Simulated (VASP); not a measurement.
# FeSi (P2_13) in VASP: single point with PBE+D3(BJ)

Aim: the single point of FeSi with PBE+D3(BJ).

All numbers are computed with VASP 6.6.1; they aren't measurements. Logs are shortened: lines on timing, memory, paths and dates and some standing lists are left out, and cuts for length are marked.

**1. The crystal as given**

Symmetry: P2_13, No. 198, cubic system. Conventional cell: a = 4.551 Å, b = 4.551 Å, c = 4.551 Å, α = 90.00°, β = 90.00°, γ = 90.00°. Fe (site symmetry 3) is surrounded by 7 Si at 2.32 to 2.55 Å. Si (site symmetry 3) has 7 Fe at 2.32 to 2.55 Å as nearest neighbours.

**2. Single point, PBE+D3(BJ)**

The input, INCAR:

```
PREC = Accurate ; ENCUT = 520
EDIFF = 1E-7 ; ISMEAR = 0
SIGMA = 0.1 ; LREAL = False
LASPH = True ; NELM = 80
ALGO = Normal ; ISIF = 2
LWAVE = False ; LCHARG = True
GGA = PE ; IVDW = 12
LELF = True ; LVHAR = True
NBANDS = 34
```

The input, KPOINTS:

```
Automatic mesh
0
Gamma
  4 4 4
```

The input, POSCAR:

```
FeSi
1.0
    4.5507000000      0.0000000000      0.0000000000
    0.0000000000      4.5507000000      0.0000000000
    0.0000000000      0.0000000000      4.5507000000
Fe Si
4 4
Direct
    0.1365200000      0.1365200000      0.1365200000
    0.3634800000      0.8634800000      0.6365200000
    0.6365200000      0.3634800000      0.8634800000
    0.8634800000      0.6365200000      0.3634800000
    0.8424000000      0.8424000000      0.8424000000
    0.6576000000      0.1576000000      0.3424000000
    0.3424000000      0.6576000000      0.1576000000
    0.1576000000      0.3424000000      0.6576000000
```

Potentials or basis: VASP PAW PBE potentials, release 64 (Fe, Si).

Launch:

```
cat potpaw_PBE.64/Fe/POTCAR potpaw_PBE.64/Si/POTCAR > POTCAR
mpirun -np 1 vasp_std > vasp.out
```

OUTCAR:

```text
PREC = Accurate
   ENCUT = 520
   EDIFF = 1E-7
   ISMEAR = 0
   LREAL = False
   LASPH = True
   NELM = 80
   ISIF = 2
   GGA = PE
   IVDW = 12
 IVDW          = 12

 ion  position               nearest neighbor table
   1  0.137  0.137  0.137-   5 2.32   6 2.37   7 2.37   8 2.37   7 2.55   8 2.55   6 2.55   3 2.79
                             4 2.79   2 2.79   2 2.79   4 2.79   3 2.79
   2  0.363  0.863  0.637-   6 2.32   5 2.37   7 2.37   8 2.37   7 2.55   8 2.55   5 2.55   1 2.79
                             1 2.79   3 2.79   3 2.79   4 2.79   4 2.79
   3  0.637  0.363  0.863-   7 2.32   6 2.37   5 2.37   8 2.37   8 2.55   6 2.55   5 2.55   1 2.79
                             4 2.79   2 2.79   2 2.79   4 2.79   1 2.79
   4  0.863  0.637  0.363-   8 2.32   6 2.37   7 2.37   5 2.37   6 2.55   5 2.55   7 2.55   1 2.79
                             3 2.79   2 2.79   1 2.79   2 2.79   3 2.79
   5  0.842  0.842  0.842-   1 2.32   2 2.37   3 2.37   4 2.37   3 2.55   4 2.55   2 2.55   6 2.82
                             7 2.82   8 2.82   6 2.82   8 2.82   7 2.82
   6  0.658  0.158  0.342-   2 2.32   1 2.37   3 2.37   4 2.37   3 2.55   4 2.55   1 2.55   8 2.82
                             5 2.82   5 2.82   7 2.82   7 2.82   8 2.82
   7  0.342  0.658  0.158-   3 2.32   2 2.37   1 2.37   4 2.37   4 2.55   2 2.55   1 2.55   8 2.82
                             5 2.82   8 2.82   6 2.82   6 2.82   5 2.82
   8  0.158  0.342  0.658-   4 2.32   2 2.37   3 2.37   1 2.37   2 2.55   1 2.55   3 2.55   7 2.82
                             5 2.82   7 2.82   5 2.82   6 2.82   6 2.82

  LATTYP: Found a simple cubic cell.
 ALAT       =     4.5507000000

  Lattice vectors:

 A1 = (   4.5507000000,   0.0000000000,   0.0000000000)
 A2 = (   0.0000000000,   4.5507000000,   0.0000000000)
 A3 = (   0.0000000000,   0.0000000000,   4.5507000000)

Analysis of symmetry for initial positions (statically):
=====================================================================
 Subroutine PRICEL returns:
 Original cell was already a primitive cell.

 Routine SETGRP: Setting up the symmetry group for a
 simple cubic supercell.

 Subroutine GETGRP returns: Found 12 space group operations
 (whereof  3 operations were pure point group operations)
 out of a pool of 48 trial point group operations.

The static configuration has the point symmetry C_3 .
 The point group associated with its full space group is T   .

Analysis of symmetry for dynamics (positions and initial velocities):
=====================================================================
 Subroutine PRICEL returns:
 Original cell was already a primitive cell.
[... 115 lines left out ...]
   POTIM  = 0.5000    time-step for ionic-motion
   TEBEG  =    0.0;   TEEND  =   0.0 temperature during run
   PSTRESS=    0.0 pullay stress
   NELECT =      48.0000    total number of electrons
   NUPDOWN=      -1.0000    fix difference up-down
   EMIN   =  10.00;   EMAX   =-10.00  energy-range for DOS
   EFERMI =   0.00;   METHOD = LEGACY
   ISMEAR =     0;   SIGMA  =   0.10  broadening in eV -4-tet -1-fermi 0-gaus
   EFERMI_NEDOS =   21; number of points for ismear=-14 and -15
   IALGO  =     38    algorithm
   IMIX   =      4    mixing-type and parameters
     AMIX     =   0.40;   BMIX     =  1.00
     AMIX_MAG =   1.60;   BMIX_MAG =  1.00
  volume/ion in A,a.u.               =      11.78        79.50
  Fermi-wavevector in a.u.,A,eV,Ry     =   1.307406  2.470639 23.256570  1.709310
  Thomas-Fermi vector in A             =   2.438142
   LORBIT       =      0    0 simple, 1 ext, 2 COOP (PROOUT), +10 PAW based schemes
   GGA     = PE    functional components
   LHFCALC =     F    Hartree Fock is set to
   AEXX    =    0.0000 exact exchange contribution
   IVDW    =    12    specifies the selected vdW correction
   LEPSILON=     F    determine dielectric tensor
   LRPA    =     F    only Hartree local field effects (RPA)
 non-spin polarized calculation
 Gauss-broadening in eV      SIGMA  =   0.10
  energy-cutoff  :      520.00
  volume of cell :       94.24
 maximum number of plane-waves:      2560
 NGX is ok and might be reduce to    36
   NGX = 17   NGY = 17   NGZ = 17

 number of electron      47.9999995 magnetization

 Free energy of the ion-electron system (eV)
  ---------------------------------------------------
  ext. energy  EPLUGINS =         0.00000000
  ---------------------------------------------------
  free energy    TOTEN  =       -58.50249905 eV

  energy without entropy =      -58.47805493  energy(sigma->0) =      -58.49027699

 E-fermi :   8.9485     XC(G=0): -12.4634

 val. band max:        8.8723568600   @ k =   0.5000   0.0000   0.0000
 cond. band min:       9.0172940372   @ k =   0.2500   0.2500   0.0000
 fundamental gap:      0.1449371772
 Fermi energy:         8.9484669704

 k-point     1 :       0.0000    0.0000    0.0000
  band No.  band energies     occupation
      1      -3.8569      2.00000
      2       1.2618      2.00000
      3       1.2618      2.00000
      4       1.2618      2.00000
      5       4.0945      2.00000
      6       4.0945      2.00000
[... 396 lines left out ...]
     33      14.6393      0.00000
     34      14.6393      0.00000

------------------------ aborting loop because EDIFF is reached ----------------------------------------

 Edisp (eV)   -3.44906

 E8    (eV) :    -1.4720

  FORCE on cell =-STRESS in cart. coord.  units (eV):
  Direction    XX          YY          ZZ          XY          YZ          ZX
  --------------------------------------------------------------------------------------
  -------------------------------------------------------------------------------------
  Total     -11.58017   -11.58017   -11.58017    -0.00000     0.00000     0.00000
  in kB    -196.87516  -196.87516  -196.87516    -0.00000     0.00000     0.00000
  external pressure =     -196.88 kB  Pullay stress =        0.00 kB

 VOLUME and BASIS-vectors are now :
 -----------------------------------------------------------------------------
  energy-cutoff  :      520.00
  volume of cell :       94.24
      direct lattice vectors                 reciprocal lattice vectors
     4.550700000  0.000000000  0.000000000     0.219746413  0.000000000  0.000000000
     0.000000000  4.550700000  0.000000000     0.000000000  0.219746413  0.000000000
     0.000000000  0.000000000  4.550700000     0.000000000  0.000000000  0.219746413

 POSITION                                       TOTAL-FORCE (eV/Angst)
 -----------------------------------------------------------------------------------
      0.62126      0.62126      0.62126        -0.132648     -0.132648     -0.132648
      1.65409      3.92944      2.89661         0.132648      0.132648     -0.132648
      2.89661      1.65409      3.92944        -0.132648      0.132648      0.132648
      3.92944      2.89661      1.65409         0.132648     -0.132648      0.132648
      3.83351      3.83351      3.83351        -0.151091     -0.151091     -0.151091
      2.99254      0.71719      1.55816         0.151091      0.151091     -0.151091
      1.55816      2.99254      0.71719        -0.151091      0.151091      0.151091
      0.71719      1.55816      2.99254         0.151091     -0.151091      0.151091
 -----------------------------------------------------------------------------------
    total drift:                               -0.000001     -0.000001      0.000000

  FREE ENERGIE OF THE ION-ELECTRON SYSTEM (eV)
  ---------------------------------------------------
  free  energy   TOTEN  =       -61.9515580830 eV

  energy  without entropy=      -61.9271139615  energy(sigma->0) =      -61.93933602
```

stdout:

```text
POSCAR found type information on POSCAR FeSi
 POSCAR found :  2 types and       8 ions
 scaLAPACK will be used
 LDA part: xc-table for (Slater+PW92), standard interpolation
 POSCAR, INCAR and KPOINTS ok, starting setup
 FFT: planning ... GRIDC
 FFT: planning ... GRID_SOFT
 FFT: planning ... GRID
 WAVECAR not read
 entering main loop
```

Wall time 20 s (1 thread of Intel Xeon 6975P-C (Granite Rapids), shared host); peak memory 0.2 GiB.

What came out:

```yaml
Free_energy: -61.9516 eV
Pressure: -19.7 GPa
Largest_force: 0.262 eV/Å
Band_gap_on_the_k_mesh: 0.14 eV, indirect (least direct gap 0.17 eV)
Dispersion_energy_per_atom: -0.431 eV
```

Forces on the atoms (eV/Å):
```
Fe  -0.133 -0.133 -0.133
Fe   0.133  0.133 -0.133
Fe  -0.133  0.133  0.133
Fe   0.133 -0.133  0.133
Si  -0.151 -0.151 -0.151
Si   0.151  0.151 -0.151
Si  -0.151  0.151  0.151
Si   0.151 -0.151  0.151
```

Caveat: so large a pressure means that the cell lies far from this level's equilibrium, or that cutoff or potentials fall short.
